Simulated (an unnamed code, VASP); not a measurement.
# RbCl in two plane-wave programs, part 2 of 2

Wanted: the spread between two codes on one cell, functional and k mesh.

VASP 6.6.1 and the unnamed code.

So far. Step 4 (Comparison): Among the levels compared (up to four filled and three empty ones at each point), filled levels agree within 7 meV and empty ones within 20 meV.

### Step 5. VASP: band structure, HSE06, spin-orbit coupling

Level of this step: HSE06, spin-orbit coupling; plane waves and PAW (Rb_sv, Cl) (VASP).

Levels along a path test the potential and the projectors away from the mesh points.

INCAR

```
SYSTEM = RbCl
PREC = Accurate
ENCUT = 350
EDIFF = 1E-06
NELM = 100
ISMEAR = 0
SIGMA = 0.03
LREAL = .FALSE.
ALGO = Normal
LHFCALC = .TRUE.
AEXX = 0.25
GGA = PE
HFSCREEN = 0.2
LASPH = .TRUE.
LNONCOLLINEAR = .TRUE.
MAGMOM = 0 0 0 0 0 0
NBANDS = 28
GGA_COMPAT = .FALSE.
LSORBIT = .TRUE.
PRECFOCK = Fast
LORBIT = 11
LWAVE = .FALSE.
LCHARG = .FALSE.
KPAR = 4
```

POSCAR

```
RbCl
1.0
    0.0000000000      3.2895000000      3.2895000000
    3.2895000000      0.0000000000      3.2895000000
    3.2895000000      3.2895000000      0.0000000000
Rb Cl
1 1
Direct
    0.0000000000      0.0000000000      0.0000000000
    0.5000000000      0.5000000000      0.5000000000
```

KPOINTS

```
Automatic mesh
0
Gamma
4 4 4
0 0 0
```

KPOINTS_OPT

```
Line mode
10
Line-mode
Reciprocal
  0.00000000   0.00000000   0.00000000 GAMMA
  0.50000000   0.00000000   0.50000000 X

  0.50000000   0.00000000   0.50000000 X
  0.50000000   0.25000000   0.75000000 W

  0.50000000   0.25000000   0.75000000 W
  0.37500000   0.37500000   0.75000000 K

  0.37500000   0.37500000   0.75000000 K
  0.00000000   0.00000000   0.00000000 GAMMA

  0.00000000   0.00000000   0.00000000 GAMMA
  0.50000000   0.50000000   0.50000000 L

  0.50000000   0.50000000   0.50000000 L
  0.62500000   0.25000000   0.62500000 U

  0.62500000   0.25000000   0.62500000 U
  0.50000000   0.25000000   0.75000000 W

  0.50000000   0.25000000   0.75000000 W
  0.50000000   0.50000000   0.50000000 L

  0.50000000   0.50000000   0.50000000 L
  0.37500000   0.37500000   0.75000000 K

  0.62500000   0.25000000   0.62500000 U
  0.50000000   0.00000000   0.50000000 X
```

PAW data sets: Rb_sv and Cl (PBE family, release 64).

On the command line:

```bash
> mpirun -np 4 vasp_ncl
```

Numbers of over 12 decimals in the logs are rounded to 6 here.

What it wrote:

```text
[banner, memory and clock lines left out]
running    4 mpi-ranks, on    1 nodes
[...]
LDA part: xc-table for (Slater+PW92), standard interpolation
 found WAVECAR, reading the header
 POSCAR, INCAR and KPOINTS ok, starting setup
[...]
reading WAVECAR
 the WAVECAR file was read successfully
 initial charge from wavefunction
 entering main loop
       N       E                     dE             d eps       ncg     rms          rms(c)
DAV:   1    -0.778601763989E+01   -0.77860E+01   -0.45136E-01   480   0.550E+00    0.146E+00
DAV:   2    -0.778635509873E+01   -0.33746E-03   -0.22863E-02   564   0.883E-01    0.105E+00
DAV:   3    -0.778250885292E+01    0.38462E-02   -0.53420E-03   564   0.409E-01    0.667E-01
DAV:   4    -0.778203328898E+01    0.47556E-03   -0.13026E-03   556   0.206E-01    0.429E-01
[...]
DAV:  10    -0.778192010920E+01   -0.19227E-05   -0.11321E-06   416   0.864E-03    0.151E-02
DAV:  11    -0.778192123750E+01   -0.11283E-05   -0.57088E-07   388   0.636E-03    0.899E-03
DAV:  12    -0.778192184076E+01   -0.60326E-06   -0.26326E-07   340   0.426E-03
   1 F= -.77819218E+01 E0= -.77819218E+01  d E =-.158700E-11  mag=     0.0000     0.0000     0.0000
 Start KPOINTS_OPT (optional k-point list driver)
k-point batch [1-8\100]
       N       E                     dE             ncg
DAV:   1    -0.604961099243E+03   -0.15382E+04      448
DAV:   2    -0.131359529281E+04   -0.70863E+03      576
DAV:   3    -0.139451200957E+04   -0.80917E+02      652
DAV:   4    -0.139659741196E+04   -0.20854E+01      580
DAV:   5    -0.139664318945E+04   -0.45777E-01      588
DAV:   6    -0.139664415096E+04   -0.96151E-03      612
DAV:   7    -0.139664417045E+04   -0.19491E-04      588
DAV:   8    -0.139664417074E+04   -0.28754E-06      416
[...]
k-point batch [97-100\100]
       N       E                     dE             ncg
DAV:   1     0.125477801297E+04   -0.19696E+04      224
DAV:   2     0.922219061301E+03   -0.33256E+03      276
DAV:   3     0.887458216615E+03   -0.34761E+02      336
DAV:   4     0.886576608302E+03   -0.88161E+00      296
DAV:   5     0.886553536876E+03   -0.23071E-01      328
DAV:   6     0.886553007656E+03   -0.52922E-03      312
DAV:   7     0.886552998983E+03   -0.86728E-05      328
DAV:   8     0.886552998899E+03   -0.83785E-07      216
```

OUTCAR, selected parts (step 5):

```text
 POSITION                                       TOTAL-FORCE (eV/Angst)
 -----------------------------------------------------------------------------------
      0.00000      0.00000      0.00000         0.000000      0.000000      0.000000
      3.28950      3.28950      3.28950         0.000000      0.000000     -0.000000
 -----------------------------------------------------------------------------------
    total drift:                               -0.000000      0.000000      0.000000

  FREE ENERGIE OF THE ION-ELECTRON SYSTEM (eV)
  ---------------------------------------------------
  free  energy   TOTEN  =        -7.7819218408 eV

  energy  without entropy=       -7.7819218408  energy(sigma->0) =       -7.78192184

 magnetization (x)
# of ion       s       p       d       tot
------------------------------------------
    1       -0.000   0.000   0.000  -0.000
    2        0.000  -0.000   0.000  -0.000
--------------------------------------------------
tot          0.000  -0.000   0.000  -0.000

 magnetization (y)
# of ion       s       p       d       tot
------------------------------------------
    1       -0.000   0.000   0.000  -0.000
    2       -0.000   0.000   0.000  -0.000
--------------------------------------------------
tot         -0.000   0.000   0.000  -0.000

 magnetization (z)
# of ion       s       p       d       tot
------------------------------------------
    1       -0.000   0.000   0.000  -0.000
    2       -0.000   0.000   0.000   0.000
--------------------------------------------------
tot         -0.000   0.000   0.000  -0.000

[... 1 part as in an earlier step ...]

[... 2 further parts left out ...]
[key lines of the parts left out:]
E-fermi :  -2.6934
```

The k-mesh is coarse for exact exchange; levels may shift by about 0.1 eV on a finer one.

### Step 6. The unnamed code: band structure, HSE06, spin-orbit coupling

The same cell, functional, mesh and smearing now go to the unnamed code, which takes its cutoff from its data sets.

input.yaml

```yaml
crystal:
  lattice:
    - [0.0, 3.2895, 3.2895]
    - [3.2895, 0.0, 3.2895]
    - [3.2895, 3.2895, 0.0]
  atoms:
    - { symbol: Rb, position: [0.0, 0.0, 0.0] }
    - { symbol: Cl, position: [0.5, 0.5, 0.5] }
hamiltonian:
  xc: { exchange: pbe, correlation: pbe, exx: { coeff: 0.25, omega: 0.2 } }
  pseudopotentials: { kind: paw_fr }
magnetization:
  noncollinear: true
  spin_orbit: true
kpoints:
  mp_grid: { grid: [4, 4, 4] }
  band_path:
    path:
      - [0.0, 0.0, 0.0]
      - [0.5, 0.0, 0.5]
      - [0.5, 0.22222, 0.72222]
      - [0.40278, 0.34722, 0.75]
      - [0.125, 0.125, 0.25]
      - [0.27778, 0.27778, 0.27778]
      - [0.55556, 0.38889, 0.55556]
      - [0.58333, 0.25, 0.66667]
      - [0.5, 0.30556, 0.69444]
      - [0.48611, 0.48611, 0.52778]
      - [0.625, 0.25, 0.625]
      - [0.5, 0.0, 0.5]
    npoints: 1
scf:
  occupations: { method: gaussian, width: 0.03 }
  n_extra_bands: 14
output:
  forces: true
  stress: true
  eigenvalues: true
```

On the command line:

```bash
> dft run input.yaml --threads 4 --pin off --max-ram 9216MiB --backend cpu --events-out ev --progress --plain --runs-dir out
```

What it wrote:

```text
[...]
non-collinear run that drives no moment, with spin-orbit: no starting moment large enough to seed its density (crystal.atoms[].spin), no starting occupations that ask for one, no magnetisation constraint and no magnetic field, so the semilocal B_xc is pinned to zero
Crystal: 2 atoms, lattice volume = 71.190 Å³
[...]
k-point 0: bands = [... 12 lower, 0.0598, 0.0598, 0.0598, 0.0598, 6.3349, 6.3349, 9.4373, 9.4373, ... 10 higher]
  k-point 1: bands = [... 12 lower, -0.2009, -0.2009, -0.1262, -0.1262, 7.6198, 7.6198, 9.1635, 9.1635, ... 10 higher]
  k-point 2: bands = [... 12 lower, -0.3743, -0.3743, -0.3007, -0.3007, 9.0780, 9.0780, 9.4099, 9.4099, ... 10 higher]
  k-point 7: bands = [... 12 lower, -0.2374, -0.2374, -0.2167, -0.2167, 9.0472, 9.0472, 9.0525, 9.0525, ... 10 higher]
[key lines of the parts left out:]
Magnetization: |M| = 0.0000 μB,  M = (+0.0000, +0.0000, +0.0000) μB
Free energy (F): -4353.140956 eV
Fermi energy:    3.197403 eV
P = ⅓ Tr σ = 0.6015 GPa (6.015 kbar)
```

Elapsed: 73 s, on 4 threads of Arm Neoverse V1, shared host; peak memory 1.2 GiB.

### Step 7. Differences

What differs besides the data sets and the points named for the pairs above, as far as they apply: spin-orbit coupling enters by fully relativistic files in the unnamed code and inside the spheres in VASP. Total energies have different zeros and are not compared.

Compared:

```
                     quantity  unnamed  VASP  difference
gap over the path points (eV)   6.275  6.272      +0.003
```

Levels at points of the path, from each program's valence-band top (eV; 8 filled, then empty):

```
k (reciprocal lattice)                                                                          unnamed                                                                             VASP
     0.000 0.000 0.000        -8.13 -8.13 -0.14 -0.14 0.00 0.00 0.00 0.00 6.28 6.28 9.38 9.38 9.38 9.38        -8.13 -8.13 -0.14 -0.14 0.00 0.00 0.00 0.00 6.27 6.27 9.38 9.38 9.38 9.38
     0.500 0.000 0.500  -8.25 -8.25 -0.39 -0.39 -0.21 -0.21 -0.10 -0.10 7.47 7.47 9.49 9.49 11.06 11.06  -8.24 -8.24 -0.39 -0.39 -0.21 -0.21 -0.10 -0.10 7.47 7.47 9.50 9.50 11.06 11.06
     0.500 0.222 0.722  -8.18 -8.18 -0.51 -0.51 -0.31 -0.31 -0.26 -0.26 8.70 8.70 9.29 9.29 10.66 10.66  -8.18 -8.18 -0.51 -0.51 -0.31 -0.31 -0.27 -0.27 8.70 8.70 9.29 9.29 10.67 10.67
     0.403 0.347 0.750  -8.20 -8.20 -0.49 -0.49 -0.34 -0.34 -0.26 -0.26 8.28 8.28 9.97 9.97 10.53 10.53  -8.20 -8.20 -0.49 -0.49 -0.34 -0.34 -0.26 -0.26 8.28 8.28 9.97 9.97 10.53 10.53
     0.125 0.125 0.250    -8.12 -8.12 -0.43 -0.43 -0.21 -0.21 -0.08 -0.08 7.16 7.16 9.01 9.01 9.77 9.77    -8.12 -8.12 -0.44 -0.44 -0.21 -0.21 -0.08 -0.08 7.15 7.15 9.02 9.02 9.77 9.77
     0.278 0.278 0.278  -8.12 -8.12 -0.62 -0.62 -0.29 -0.29 -0.22 -0.22 7.80 7.80 9.11 9.11 10.35 10.35  -8.12 -8.12 -0.62 -0.62 -0.29 -0.29 -0.22 -0.22 7.79 7.79 9.11 9.11 10.36 10.36
     0.556 0.389 0.556  -8.15 -8.15 -0.80 -0.80 -0.40 -0.40 -0.33 -0.33 8.97 8.97 9.33 9.33 11.36 11.36  -8.15 -8.15 -0.80 -0.80 -0.40 -0.40 -0.33 -0.33 8.97 8.97 9.33 9.33 11.36 11.36
     0.583 0.250 0.667  -8.19 -8.19 -0.49 -0.49 -0.33 -0.33 -0.26 -0.26 8.33 8.33 9.87 9.87 10.54 10.54  -8.19 -8.19 -0.49 -0.49 -0.34 -0.34 -0.26 -0.26 8.33 8.33 9.87 9.87 10.55 10.55
     0.500 0.306 0.694  -8.17 -8.17 -0.56 -0.56 -0.32 -0.32 -0.28 -0.28 9.00 9.00 9.04 9.04 10.94 10.94  -8.17 -8.17 -0.57 -0.57 -0.32 -0.32 -0.28 -0.28 9.00 9.00 9.04 9.04 10.96 10.96
     0.486 0.486 0.528  -8.12 -8.12 -0.93 -0.93 -0.43 -0.43 -0.36 -0.36 9.02 9.02 9.35 9.35 11.67 11.67  -8.12 -8.12 -0.93 -0.93 -0.43 -0.43 -0.36 -0.36 9.02 9.02 9.34 9.34 11.67 11.67
```

Among the levels compared (up to four filled and three empty ones at each point), filled levels agree within 2 meV and empty ones within 20 meV.

### Step 8. Summary of results

```
difference in gap over the path points (band structure, PBE0)                       : 0.0031 eV
difference in gap over the path points (band structure, HSE06, spin-orbit coupling) : 0.0032 eV
```

The difference in gap over the path points is 0.0032 eV (band structure, HSE06, spin-orbit coupling), within the 0.08 eV picked in this series as the mark of a large difference. How closely two codes agree says nothing of how well the functional describes the real material.

[Lines on the potential files, build, host, timing and source positions are cut from VASP's logs without a mark.]

[Logs are printed without paths, hosts, clocks, repeated set-up lines and the standing remarks that a program may print on its own settings, such as how far it seeks lower states.]

[Hosts, paths, dates, database ids (printed as entryN), source tags and the programs' standing remarks are cut or masked in the printed files.]
